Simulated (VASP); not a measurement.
# K2PbS2O8 (R-3m) in VASP: electric field gradients with PBEsol

Aim: the electric field gradients of K2PbS2O8 with PBEsol.

Everything below comes from runs of VASP 6.6.1. Logs are shortened: lines on timing, memory, paths and dates and some standing lists are left out, and cuts for length are marked.

## Step 1: The cell of the first run

Symmetry: R-3m, No. 166, trigonal system. The conventional cell has a = 5.497 Å, b = 5.497 Å, c = 20.864 Å, α = 90.00°, β = 90.00°, γ = 120.00°. Pb (site symmetry -3m) has 12 O at 2.63 to 3.17 Å and 6 S at 3.49 Å within 3.5 Å. Within 3.6 Å of K (site symmetry 3m) lie 10 O at 2.74 to 2.87 Å and 3 S at 3.42 Å and 3 K at 3.49 Å. Within 2.0 Å of S (site symmetry 3m) lie 4 O at 1.47 to 1.49 Å. Within 2.0 Å of O (site symmetry m) lie 1 S at 1.49 Å. Within 2.0 Å of O (site symmetry 3m) lie 1 S at 1.47 Å.

## Step 2: Electric field gradients, PBEsol

The input, INCAR:

```
ALGO     = Normal         # electronic algorithm
EDIFF    = 1E-8           # SCF threshold, eV
ENCUT    = 520            # plane-wave cutoff, eV
GGA      = PS             # functional
ISIF     = 2              # what is computed and relaxed
ISMEAR   = -1             # smearing method
LASPH    = T              # aspherical terms in the spheres
LCHARG   = F              # write CHGCAR
LEFG     = T            
LREAL    = F              # projectors in reciprocal space
LWAVE    = F              # write WAVECAR
NBANDS   = 58             # bands
NELM     = 60             # most SCF steps
PREC     = Accurate       # precision mode
SIGMA    = 0.02           # smearing width, eV
```

The input, KPOINTS:

```
k-points
0
Gamma
  4 4 4
```

The input, POSCAR:

```
K2PbS2O8
1.0
    2.7485000000      1.5868472149      6.9546666667
   -2.7485000000      1.5868472149      6.9546666667
    0.0000000000     -3.1736944297      6.9546666667
Pb K S O
1 2 2 8
Direct
    0.0000000000      0.0000000000      0.0000000000
    0.2016666667      0.2016666667      0.2016666667
    0.7983333333      0.7983333333      0.7983333333
    0.5967000000      0.5967000000      0.5967000000
    0.4033000000      0.4033000000      0.4033000000
    0.2770000000      0.7210000000      0.7210000000
    0.7210000000      0.2770000000      0.7210000000
    0.7210000000      0.7210000000      0.2770000000
    0.2790000000      0.2790000000      0.7230000000
    0.2790000000      0.7230000000      0.2790000000
    0.7230000000      0.2790000000      0.2790000000
    0.6670000000      0.6670000000      0.6670000000
    0.3330000000      0.3330000000      0.3330000000
```

Potentials or basis: VASP PAW PBE potentials, release 64 (Pb_d, K_sv, S, O).

Started as:

```sh
> cat potpaw_PBE.64/Pb_d/POTCAR potpaw_PBE.64/K_sv/POTCAR potpaw_PBE.64/S/POTCAR potpaw_PBE.64/O/POTCAR > POTCAR
> mpirun -np 1 vasp_std > vasp.out
```

OUTCAR:

```text
EDIFF = 1E-8
   ENCUT = 520
   GGA = PS
   ISIF = 2
   ISMEAR = -1
   LASPH = T
   LREAL = F
   NELM = 60
   PREC = Accurate

 ion  position               nearest neighbor table
   1  0.000  0.000  0.000-   6 2.63   7 2.63  10 2.63  11 2.63   8 2.63   9 2.63
   2  0.202  0.202  0.202-  13 2.74   9 2.86  11 2.86  10 2.86   6 2.87   7 2.87   8 2.87   8 2.87
                             6 2.87   7 2.87   3 3.49   3 3.49   3 3.49
   3  0.798  0.798  0.798-  12 2.74   8 2.86   6 2.86   7 2.86  10 2.87  11 2.87   9 2.87   9 2.87
                            11 2.87  10 2.87   2 3.49   2 3.49   2 3.49
   4  0.597  0.597  0.597-  12 1.47   8 1.49   6 1.49   7 1.49
   5  0.403  0.403  0.403-  13 1.47   9 1.49  11 1.49  10 1.49
   6  0.277  0.721  0.721-   4 1.49   1 2.63   3 2.86   2 2.87   2 2.87
   7  0.721  0.277  0.721-   4 1.49   1 2.63   3 2.86   2 2.87   2 2.87
   8  0.721  0.721  0.277-   4 1.49   1 2.63   3 2.86   2 2.87   2 2.87
   9  0.279  0.279  0.723-   5 1.49   1 2.63   2 2.86   3 2.87   3 2.87
  10  0.279  0.723  0.279-   5 1.49   1 2.63   2 2.86   3 2.87   3 2.87
  11  0.723  0.279  0.279-   5 1.49   1 2.63   2 2.86   3 2.87   3 2.87
  12  0.667  0.667  0.667-   4 1.47   3 2.74
  13  0.333  0.333  0.333-   5 1.47   2 2.74

  LATTYP: Found a trigonal (rhomboedric) cell.
 ALAT       =     7.6445879404
 COS(alpha) =     0.7414685891

  Lattice vectors:

 A1 = (   2.7485000000,   1.5868472149,   6.9546666667)
 A2 = (  -2.7485000000,   1.5868472149,   6.9546666667)
 A3 = (   0.0000000000,  -3.1736944297,   6.9546666667)

Analysis of symmetry for initial positions (statically):
=====================================================================
 Subroutine PRICEL returns:
 Original cell was already a primitive cell.

 Routine SETGRP: Setting up the symmetry group for a
 trigonal (rhombohedral) supercell.

 Subroutine GETGRP returns: Found 12 space group operations
 (whereof 12 operations were pure point group operations)
 out of a pool of 12 trial point group operations.

The static configuration has the point symmetry D_3d.

Analysis of symmetry for dynamics (positions and initial velocities):
=====================================================================
 Subroutine PRICEL returns:
 Original cell was already a primitive cell.

 Routine SETGRP: Setting up the symmetry group for a
 trigonal (rhombohedral) supercell.

 Subroutine GETGRP returns: Found 12 space group operations
 (whereof 12 operations were pure point group operations)
 out of a pool of 12 trial point group operations.

[... 978 lines left out ...]
 -----------------------------------------------------------------------------------
      0.00000      0.00000      0.00000        -0.000000     -0.000000      0.000000
      0.00000      0.00000      4.20757        -0.000000      0.000000      0.075521
      0.00000      0.00000     16.65643        -0.000000     -0.000000     -0.075521
      0.00000      0.00000     12.44955        -0.000000      0.000000      0.081482
      0.00000      0.00000      8.41445        -0.000000     -0.000000     -0.081482
     -1.22033     -0.70456     11.95507        -0.089226     -0.051515     -0.194025
      1.22033     -0.70456     11.95507         0.089226     -0.051515     -0.194025
      0.00000      1.40912     11.95507        -0.000000      0.103030     -0.194025
      0.00000     -1.40912      8.90893        -0.000000     -0.103030      0.194025
     -1.22033      0.70456      8.90893        -0.089226      0.051515      0.194025
      1.22033      0.70456      8.90893         0.089226      0.051515      0.194025
      0.00000      0.00000     13.91629        -0.000000      0.000000      0.760353
      0.00000      0.00000      6.94771        -0.000000     -0.000000     -0.760353
 -----------------------------------------------------------------------------------
    total drift:                               -0.000000      0.000000     -0.000000

  FREE ENERGIE OF THE ION-ELECTRON SYSTEM (eV)
  ---------------------------------------------------
  free  energy   TOTEN  =       -79.5408450768 eV

  energy  without entropy=      -79.5408450768  energy(sigma->0) =      -79.54084508

 Electric field gradients (V/A^2)
---------------------------------------------------------------------
 ion       V_xx      V_yy      V_zz      V_xy      V_xz      V_yz
---------------------------------------------------------------------
   1      69.668    69.668  -139.336     0.000     0.000    -0.000
   2       1.321     1.321    -2.642     0.000     0.000    -0.000
   3       1.321     1.321    -2.642    -0.000     0.000    -0.000
   4       5.343     5.343   -10.687    -0.000     0.000    -0.000
   5       5.343     5.343   -10.687    -0.000    -0.000    -0.000
   6      68.715   -23.478   -45.237    79.841    39.942    23.060
   7      68.715   -23.478   -45.237   -79.841   -39.942    23.060
   8     -69.574   114.812   -45.237     0.000     0.000   -46.121
   9     -69.574   114.812   -45.237     0.000    -0.000   -46.121
  10      68.715   -23.478   -45.237   -79.841   -39.942    23.060
  11      68.715   -23.478   -45.237    79.841    39.942    23.060
  12     -60.579   -60.579   121.159    -0.000    -0.000    -0.000
  13     -60.579   -60.579   121.159     0.000    -0.000    -0.000
---------------------------------------------------------------------

 Electric field gradients after diagonalization (V/A^2)
 (convention: |V_zz| > |V_xx| > |V_yy|)
----------------------------------------------------------------------
 ion       V_xx      V_yy      V_zz     asymmetry (V_yy - V_xx)/ V_zz
----------------------------------------------------------------------
   1      69.668    69.668  -139.336       0.000
   2       1.321     1.321    -2.642       0.000
   3       1.321     1.321    -2.642       0.000
   4       5.343     5.343   -10.687       0.000
   5       5.343     5.343   -10.687       0.000
   6     -69.574   -57.576   127.151       0.094
   7     -69.574   -57.576   127.151       0.094
   8     -69.574   -57.576   127.151       0.094
   9     -69.574   -57.576   127.151       0.094
  10     -69.574   -57.576   127.151       0.094
  11     -69.574   -57.576   127.151       0.094
  12     -60.579   -60.579   121.159       0.000
  13     -60.579   -60.579   121.159       0.000
----------------------------------------------------------------------

           NMR quadrupolar parameters

 Cq : quadrupolar parameter    Cq=e*Q*V_zz/h
 eta: asymmetry parameters     (V_yy - V_xx)/ V_zz
 Q  : nuclear electric quadrupole moment in mb (millibarn)
----------------------------------------------------------------------
 ion       Cq(MHz)       eta       Q (mb)
----------------------------------------------------------------------
   1      -0.337       0.000       1.000
   2      -0.006       0.000       1.000
   3      -0.006       0.000       1.000
   4      -0.026       0.000       1.000
   5      -0.026       0.000       1.000
   6       0.307       0.094       1.000
   7       0.307       0.094       1.000
   8       0.307       0.094       1.000
   9       0.307       0.094       1.000
  10       0.307       0.094       1.000
  11       0.307       0.094       1.000
  12       0.293       0.000       1.000
  13       0.293       0.000       1.000
----------------------------------------------------------------------
```

Run time: 7.1 min. Hardware: 1 thread of AMD EPYC 7R43 (Zen 3), shared host; peak memory 0.52 GiB.

What came out:

```yaml
Free_energy: -79.5408 eV
Pressure: 0.3 GPa
Largest_force: 0.760 eV/Å
Band_gap_on_the_k_mesh: 4.51 eV (least direct gap 4.66 eV)
Largest_electric_field_gradient_by_atom: Pb -139.3; K -2.6; S -10.7; O +127.2, +121.2 (each value once) V/Å²
```

Forces on the atoms (eV/Å):
```
Pb   0.000  0.000  0.000
K    0.000  0.000  0.076
K    0.000  0.000 -0.076
S    0.000  0.000  0.081
S    0.000  0.000 -0.081
O   -0.089 -0.052 -0.194
O    0.089 -0.052 -0.194
O    0.000  0.103 -0.194
O    0.000 -0.103  0.194
O   -0.089  0.052  0.194
O    0.089  0.052  0.194
O    0.000  0.000  0.760
O    0.000  0.000 -0.760
```

Stress tensor (GPa, compression positive):
```
-0.32  0.00  0.00
 0.00 -0.32  0.00
 0.00  0.00  1.59
```

Electric field gradients, principal values (V/Å²):
```tsv
atom	least	middle	greatest (by size)
1 Pb	69.668	69.668	-139.336
2 K	1.321	1.321	-2.642
3 K	1.321	1.321	-2.642
4 S	5.343	5.343	-10.687
5 S	5.343	5.343	-10.687
6 O	-57.576	-69.574	127.151
7 O	-57.576	-69.574	127.151
8 O	-57.576	-69.574	127.151
9 O	-57.576	-69.574	127.151
10 O	-57.576	-69.574	127.151
11 O	-57.576	-69.574	127.151
12 O	-60.579	-60.579	121.159
13 O	-60.579	-60.579	121.159
```

Caveat: without QUAD_EFG the Cq values of the log hold for a quadrupole moment of 1 mb, not for the nuclei; the PAW data sets were made with another functional, which shifts forces and pressure a little; spin-orbit coupling is left out, which moves the levels of the heavy elements. A k mesh can miss the band edges.
